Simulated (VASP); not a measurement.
MgTe in VASP 6.6.1, single-point calculation

INCAR

```
IBRION = -1
GGA = PE
NBANDS = 11
LASPH = .TRUE.
ISIF = 2
ISMEAR = -1
LREAL = .FALSE.
LCHARG = .FALSE.
NELM = 51
ENCUT = 520
EDIFF = 1E-7
LWAVE = .FALSE.
NSW = 0
PREC = Accurate
SGIMA = 0.02
```

KPOINTS

```
KPOINTS created by Atomic Simulation Environment
0
Gamma
8 8 8
0 0 0
```

POSCAR

```
Mg Te
 1.0000000000000000
     0.0000000000000000    3.3828133334000001    3.3828133334000001
     3.3828133334000001    0.0000000000000000    3.3828133334000001
     3.3828133334000001    3.3828133334000001    0.0000000000000000
 Mg  Te
   1   1
Cartesian
  0.0000000000000000  0.0000000000000000  0.0000000000000000
  5.0742200001000013  5.0742200001000013  5.0742200001000013
```

The recommended PBE PAW datasets give the neutral cell 8 valence electrons.

Command

```
mpirun -np 1 vasp_std
```

Task: How does this run end, and what does it give?

Result: It converged. Results: gap between bands v and c on the k mesh 1.84 eV; least direct gap on the k mesh 1.84 eV; pressure -3.1 GPa. Band v is the last that the valence electrons fill when counted band by band, and c is the next.

OSZICAR

```
N       E                     dE             d eps       ncg     rms          rms(c)
DAV:   1     0.220384036901E+02    0.22038E+02   -0.28212E+03   638   0.531E+02
DAV:   2    -0.485432273346E+01   -0.26893E+02   -0.25769E+02   766   0.760E+01
DAV:   3    -0.652189011867E+01   -0.16676E+01   -0.16651E+01   792   0.215E+01
DAV:   4    -0.655074039428E+01   -0.28850E-01   -0.28849E-01   814   0.337E+00
DAV:   5    -0.655118419546E+01   -0.44380E-03   -0.44380E-03   766   0.365E-01    0.265E+00
DAV:   6    -0.633637202463E+01    0.21481E+00   -0.42585E-01   671   0.207E+00    0.166E+00
DAV:   7    -0.630827996591E+01    0.28092E-01   -0.22187E-01   749   0.161E+00    0.884E-01
DAV:   8    -0.631251583040E+01   -0.42359E-02   -0.14855E-02   698   0.562E-01    0.177E-01
DAV:   9    -0.631229838216E+01    0.21745E-03   -0.85451E-04   737   0.127E-01    0.735E-02
DAV:  10    -0.631249514726E+01   -0.19677E-03   -0.42321E-04   719   0.911E-02    0.464E-02
DAV:  11    -0.631248134864E+01    0.13799E-04   -0.40930E-05   737   0.228E-02    0.130E-02
DAV:  12    -0.631248440817E+01   -0.30595E-05   -0.10611E-05   722   0.130E-02    0.597E-03
DAV:  13    -0.631248485144E+01   -0.44327E-06   -0.10394E-06   773   0.476E-03    0.351E-03
DAV:  14    -0.631248482887E+01    0.22568E-07   -0.58721E-08   731   0.117E-03
   1 F= -.63124848E+01 E0= -.63118082E+01  d E =-.135317E-02
```

One setting is odd (misspelt tag), but here it hardly changes the result.

On sound settings PBE gives a gap of 1.84 eV on its mesh and a pressure of -3.1 GPa for the intended cell. This run's energy (σ→0) differs from it by 0 meV an atom.

The VASP run behind this (2 atoms in its input) took 28 s of wall time on one MPI rank of Intel Xeon Platinum 8488C. The host was shared with other jobs.
